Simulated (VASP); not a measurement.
# LaSb (P1) in VASP: notebook

LaSb is run at these levels: PBEsol; tasks: single point.

Program: VASP 6.6.1. These are calculated values, not measurements. Logs are shortened: lines on timing, memory, paths and dates and some standing lists are left out, and cuts for length are marked.

## (1) The cell of the first run

The typed cell holds 4 atoms: a = 9.178 Å, b = 4.589 Å, c = 4.589 Å, α = 60.00°, β = 60.00°, γ = 60.00°.

## (2) Single point, PBEsol

File INCAR:

```
PREC = Accurate
ENCUT = 400
EDIFF = 1E-6
ISMEAR = -1
SIGMA = 0.08
LREAL = False
LASPH = True
NELM = 200
ALGO = Normal
ISIF = 2
LWAVE = False
LCHARG = False
GGA = PS
NBANDS = 24
GGA_COMPAT = False
LMAXMIX = 6
```

File KPOINTS:

```
regular mesh
0
Gamma
  3 5 5
```

File POSCAR:

```
LaSb
1.0
    0.0000000000      6.4900000000      6.4900000000
    3.2450000000      0.0000000000      3.2450000000
    3.2450000000      3.2450000000      0.0000000000
La Sb
2 2
Direct
    0.0027620955     -0.0039109399      0.0015913713
    0.4988818952     -0.0011246533     -0.0011440678
    0.2528860555      0.5060177196      0.4952146379
    0.7452384438      0.4997271186      0.5042747304
```

Potentials or basis: VASP PAW PBE potentials, release 64 (La, Sb).

Started as:

```sh
> cat potpaw_PBE.64/La/POTCAR potpaw_PBE.64/Sb/POTCAR > POTCAR
> mpirun -np 1 vasp_std > vasp.out
```

OUTCAR:

```text
PREC = Accurate
   ENCUT = 400
   EDIFF = 1E-6
   ISMEAR = -1
   LREAL = False
   LASPH = True
   NELM = 200
   ISIF = 2
   GGA = PS

 ion  position               nearest neighbor table
   1  0.003  0.996  0.002-   3 3.23   3 3.23   4 3.27   3 3.28   4 3.28   4 3.29
   2  0.499  0.999  0.999-   3 3.20   4 3.22   4 3.22   3 3.23   4 3.24   3 3.26
   3  0.253  0.506  0.495-   2 3.20   1 3.23   2 3.23   1 3.23   2 3.26   1 3.28
   4  0.745  0.500  0.504-   2 3.22   2 3.22   2 3.24   1 3.27   1 3.28   1 3.29

  LATTYP: Found a trigonal (rhomboedric) cell.
 ALAT       =     7.9485942153
 COS(alpha) =     0.8333333333

  Lattice vectors:

 A1 = (   3.2450000000,  -3.2450000000,  -6.4900000000)
 A2 = (   6.4900000000,  -3.2450000000,  -3.2450000000)
 A3 = (   3.2450000000,  -6.4900000000,  -3.2450000000)

Analysis of symmetry for initial positions (statically):
=====================================================================
 Subroutine PRICEL returns:
 Original cell was already a primitive cell.

 Routine SETGRP: Setting up the symmetry group for a
 trigonal (rhombohedral) supercell.

 Subroutine GETGRP returns: Found  1 space group operations
 (whereof  1 operations were pure point group operations)
 out of a pool of 12 trial point group operations.

The static configuration has the point symmetry C_1 .

Analysis of symmetry for dynamics (positions and initial velocities):
=====================================================================
 Subroutine PRICEL returns:
 Original cell was already a primitive cell.

 Routine SETGRP: Setting up the symmetry group for a
 trigonal (rhombohedral) supercell.

 Subroutine GETGRP returns: Found  1 space group operations
 (whereof  1 operations were pure point group operations)
 out of a pool of 12 trial point group operations.

The dynamic configuration has the point symmetry C_1 .

 Subroutine INISYM returns: Found  1 space group operations
 (whereof  1 operations are pure point group operations),
 and found     1 'primitive' translations

----------------------------------------------------------------------------------------

                                     Primitive cell

  volume of cell :     136.6797

  direct lattice vectors                    reciprocal lattice vectors
     0.000000000  6.490000000  6.490000000    -0.077041602  0.077041602  0.077041602
     3.245000000  0.000000000  3.245000000     0.154083205 -0.154083205  0.154083205
     3.245000000  3.245000000  0.000000000     0.154083205  0.154083205 -0.154083205

  length of vectors
     9.178246020  4.589123010  4.589123010     0.133439970  0.266879940  0.266879940

  position of ions in fractional coordinates (direct lattice)
     0.002762096  0.996089060  0.001591371
     0.498881895  0.998875347  0.998855932
     0.252886055  0.506017720  0.495214638
     0.745238444  0.499727119  0.504274730

  ion indices of the primitive-cell ions
   primitive index   ion index
                 1           1
                 2           2
                 3           3
                 4           4

----------------------------------------------------------------------------------------

 KPOINTS: regular mesh

Automatic generation of k-mesh.
 Grid dimensions read from file:
 generate k-points for:    3    5    5

 Generating k-lattice:

  Cartesian coordinates                     Fractional coordinates (reciprocal lattice)
    -0.025680534  0.025680534  0.025680534     0.333333333  0.000000000  0.000000000
     0.030816641 -0.030816641  0.030816641     0.000000000  0.200000000  0.000000000
     0.030816641  0.030816641 -0.030816641     0.000000000  0.000000000  0.200000000

  Length of vectors
     0.044479990  0.053375988  0.053375988

  Shift w.r.t. Gamma in fractional coordinates (k-lattice)
     0.000000000  0.000000000  0.000000000

 -----------------------------------------------------------------------------
|                                                                             |
|           W    W    AA    RRRRR   N    N  II  N    N   GGGG   !!!           |
|           W    W   A  A   R    R  NN   N  II  NN   N  G    G  !!!           |
|           W    W  A    A  R    R  N N  N  II  N N  N  G       !!!           |
|           W WW W  AAAAAA  RRRRR   N  N N  II  N  N N  G  GGG   !            |
|           WW  WW  A    A  R   R   N   NN  II  N   NN  G    G                |
|           W    W  A    A  R    R  N    N  II  N    N   GGGG   !!!           |
|                                                                             |
|     Your reciprocal lattice and k-lattice belong to different lattice       |
|     classes:                                                                |
|                                                                             |
|        The reciprocal lattice is rhombohedral (trigonal),                   |
|        whereas your k-lattice is base-centered monoclinic.                  |
|                                                                             |
|     Results are often still useful ...                                      |
|                                                                             |
 -----------------------------------------------------------------------------

 WARNING: IBZKPT: internal override: KBLOWUP is changed to .FALSE.
      ... skipping the blow-up phase ...

 Subroutine IBZKPT returns following result:
 ===========================================

 Found     38 irreducible k-points:

 Following reciprocal coordinates:
            Coordinates               Weight
  0.000000  0.000000  0.000000      1.000000
  0.333333  0.000000  0.000000      2.000000
  0.000000  0.200000  0.000000      2.000000
  0.333333  0.200000  0.000000      2.000000
 -0.333333  0.200000  0.000000      2.000000
  0.000000  0.400000  0.000000      2.000000
[... 16 lines left out ...]
 -0.333333 -0.200000  0.200000      2.000000
  0.000000  0.000000  0.400000      2.000000
 [... further k-points ...]
   k-points           NKPTS =     38   k-points in BZ     NKDIM =     38   number of bands    NBANDS=     24
   number of dos      NEDOS =    301   number of ions     NIONS =      4
   total plane-waves  NPLWV =  54000
   dimension x,y,z NGX =    60 NGY =   30 NGZ =   30
   dimension x,y,z NGXF=   120 NGYF=   60 NGZF=   60
   ions per type =               2   2
   NGX,Y,Z   is equivalent  to a cutoff of  10.87, 10.87, 10.87 a.u.
   NGXF,Y,Z  is equivalent  to a cutoff of  21.74, 21.74, 21.74 a.u.
 SYSTEM =  unknown system
   PREC   = accura    normal or accurate (medium, high low for compatibility)
   ISTART =      0    job   : 0-new  1-cont  2-samecut
   ICHARG =      2    charge: 1-file 2-atom 10-const
   ISPIN  =      1    spin polarized calculation?
   LNONCOLLINEAR =      F non collinear calculations
   LSORBIT =      F    spin-orbit coupling
   LASPH  =      T    aspherical Exc in radial PAW
   ENCUT  =  400.0 eV  29.40 Ry    5.42 a.u.  14.97  7.48  7.48*2*pi/ulx,y,z
   NELM   =    200;   NELMIN=  2; NELMDL= -5     # of ELM steps
   EDIFF  = 0.1E-05   stopping-criterion for ELM
   LREAL  =      F    real-space projection
   EDIFFG = 0.1E-04   stopping-criterion for IOM
   NSW    =      0    number of steps for IOM
   IBRION =     -1    ionic relax: 0-MD 1-quasi-New 2-CG
   NFREE  =      0    steps in history (QN), initial steepest desc. (CG)
   ISIF   =      2    stress and relaxation
   ISYM   =      2    0-nonsym 1-usesym 2-fastsym
   POTIM  = 0.5000    time-step for ionic-motion
   TEBEG  =    0.0;   TEEND  =   0.0 temperature during run
   PSTRESS=    0.0 pullay stress
   NELECT =      32.0000    total number of electrons
   NUPDOWN=      -1.0000    fix difference up-down
   EMIN   =  10.00;   EMAX   =-10.00  energy-range for DOS
   EFERMI =   0.00;   METHOD = LEGACY
   ISMEAR =    -1;   SIGMA  =   0.08  broadening in eV -4-tet -1-fermi 0-gaus
   EFERMI_NEDOS =   21; number of points for ismear=-14 and -15
   IALGO  =     38    algorithm
   IMIX   =      4    mixing-type and parameters
     AMIX     =   0.40;   BMIX     =  1.00
     AMIX_MAG =   1.60;   BMIX_MAG =  1.00
  volume/ion in A,a.u.               =      34.17       230.59
  Fermi-wavevector in a.u.,A,eV,Ry     =   1.008998  1.906729 13.851767  1.018076
  Thomas-Fermi vector in A             =   2.141899
   LORBIT       =      0    0 simple, 1 ext, 2 COOP (PROOUT), +10 PAW based schemes
   GGA     = PS    functional components
   LHFCALC =     F    Hartree Fock is set to
   AEXX    =    0.0000 exact exchange contribution
   IVDW    =     0    specifies the selected vdW correction
   LEPSILON=     F    determine dielectric tensor
   LRPA    =     F    only Hartree local field effects (RPA)
 non-spin polarized calculation
  energy-cutoff  :      400.00
  volume of cell :      136.68
 maximum number of plane-waves:      2505
   NGX = 29   NGY = 15   NGZ = 15

 number of electron      31.9999997 magnetization

 Free energy of the ion-electron system (eV)
  ---------------------------------------------------
  ext. energy  EPLUGINS =         0.00000000
  ---------------------------------------------------
  free energy    TOTEN  =       -24.79546385 eV

  energy without entropy =      -24.78138155  energy(sigma->0) =      -24.78842270

 E-fermi :   6.6068     XC(G=0):  -9.5323

 val. band max:        6.3810000556   @ k =   0.0000   0.4000   0.4000
 cond. band min:       6.7107101415   @ k =  -0.3333   0.0000   0.4000
 fundamental gap:      0.3297100858
 Fermi energy:         6.6068463261

 k-point     1 :       0.0000    0.0000    0.0000
  band No.  band energies     occupation
      1     -25.9587      2.00000
      2     -25.8664      2.00000
      3      -9.8898      2.00000
      4      -9.5809      2.00000
      5      -9.5756      2.00000
      6      -9.5367      2.00000
[... 16 lines left out ...]
     23       8.5993      0.00000
     24       8.7016      0.00000

 k-point     2 :       0.3333    0.0000    0.0000
  band No.  band energies     occupation
      1     -25.9580      2.00000
      2     -25.8671      2.00000
      3      -9.8111      2.00000
      4      -9.6261      2.00000
      5      -9.5804      2.00000
      6      -9.5749      2.00000
[... 586 lines left out ...]
 k-point    24 :       0.0000    0.0000    0.4000
  band No.  band energies     occupation
      1     -25.9467      2.00000
      2     -25.8554      2.00000
      3      -9.8584      2.00000
      4      -9.7786      2.00000
      5      -9.6501      2.00000
      6      -9.6394      2.00000
[... 16 lines left out ...]
     23       8.8437      0.00000
     24       8.8722      0.00000

 [... further k-points ...]

------------------------ aborting loop because EDIFF is reached ----------------------------------------

  FORCE on cell =-STRESS in cart. coord.  units (eV):
  Direction    XX          YY          ZZ          XY          YZ          ZX
  --------------------------------------------------------------------------------------
  -------------------------------------------------------------------------------------
  Total       -0.8581824     -0.7807945     -0.7397260      0.1101511     -0.0579723      0.1059929
  in kB      -10.0597241     -9.1525732     -8.6711639      1.2912049     -0.6795588      1.2424621
  external PRESSURE =      -9.2944871 kB  Pullay stress =       0.0000000 kB

 VOLUME and BASIS-vectors are now :
 -----------------------------------------------------------------------------
  energy-cutoff  :      400.00
  volume of cell :      136.68
      direct lattice vectors                 reciprocal lattice vectors
     0.000000000  6.490000000  6.490000000    -0.077041602  0.077041602  0.077041602
     3.245000000  0.000000000  3.245000000     0.154083205 -0.154083205  0.154083205
     3.245000000  3.245000000  0.000000000     0.154083205  0.154083205 -0.154083205

 POSITION                                       TOTAL-FORCE (eV/Angst)
 -----------------------------------------------------------------------------------
      3.23747      0.02309      3.25023         0.101641     -0.165365     -0.057249
      6.48264      6.47903      6.47909         0.009832      0.075547      0.115257
      3.24900      3.24820      3.28326        -0.004293     -0.030277     -0.233269
      3.25799      6.47297      6.45821        -0.107180      0.120095      0.175261
 -----------------------------------------------------------------------------------
    total drift:                                0.000136      0.000092      0.000205

  FREE ENERGIE OF THE ION-ELECTRON SYSTEM (eV)
  ---------------------------------------------------
  free  energy   TOTEN  =       -24.7954638510 eV

  energy  without entropy=      -24.7813815456  energy(sigma->0) =      -24.78842270
```

Run time: 2.4 min. Hardware: 1 thread of Intel Xeon (Emerald Rapids), shared host; peak memory 0.27 GiB.

Results:

| Quantity | Value |
| --- | --- |
| Free energy | -24.7955 eV |
| Pressure | -0.9 GPa |
| Largest force | 0.238 eV/Å |
| Band gap on the k mesh | zero (bands 16 and 17 overlap by 0.42 eV) |

Forces on the atoms (eV/Å):
```
La   0.102 -0.165 -0.057
La   0.010  0.076  0.115
Sb  -0.004 -0.030 -0.233
Sb  -0.107  0.120  0.175
```

Stress tensor (GPa, compression positive):
```
-1.01  0.13  0.12
 0.13 -0.92 -0.07
 0.12 -0.07 -0.87
```

Levels at points of the mesh, in eV from the Fermi level:
| k point | band 13 | band 14 | band 15 | band 16 | band 17 | band 18 | band 19 | band 20 |
| --- | --- | --- | --- | --- | --- | --- | --- | --- |
| (0.00, 0.00, 0.00) | -1.69 | 0.19 | 0.19 | 0.19 | 1.21 | 1.21 | 1.21 | 1.84 |

Caveat: semilocal functionals underestimate gaps, and a narrow one can read as zero; the PAW data sets were made with another functional, which shifts forces and pressure a little; spin-orbit coupling is left out, which moves the levels of the heavy elements.

[end of part 1 of 2]

The gap in the log of VASP goes by the Fermi energy; the results here count the filled bands.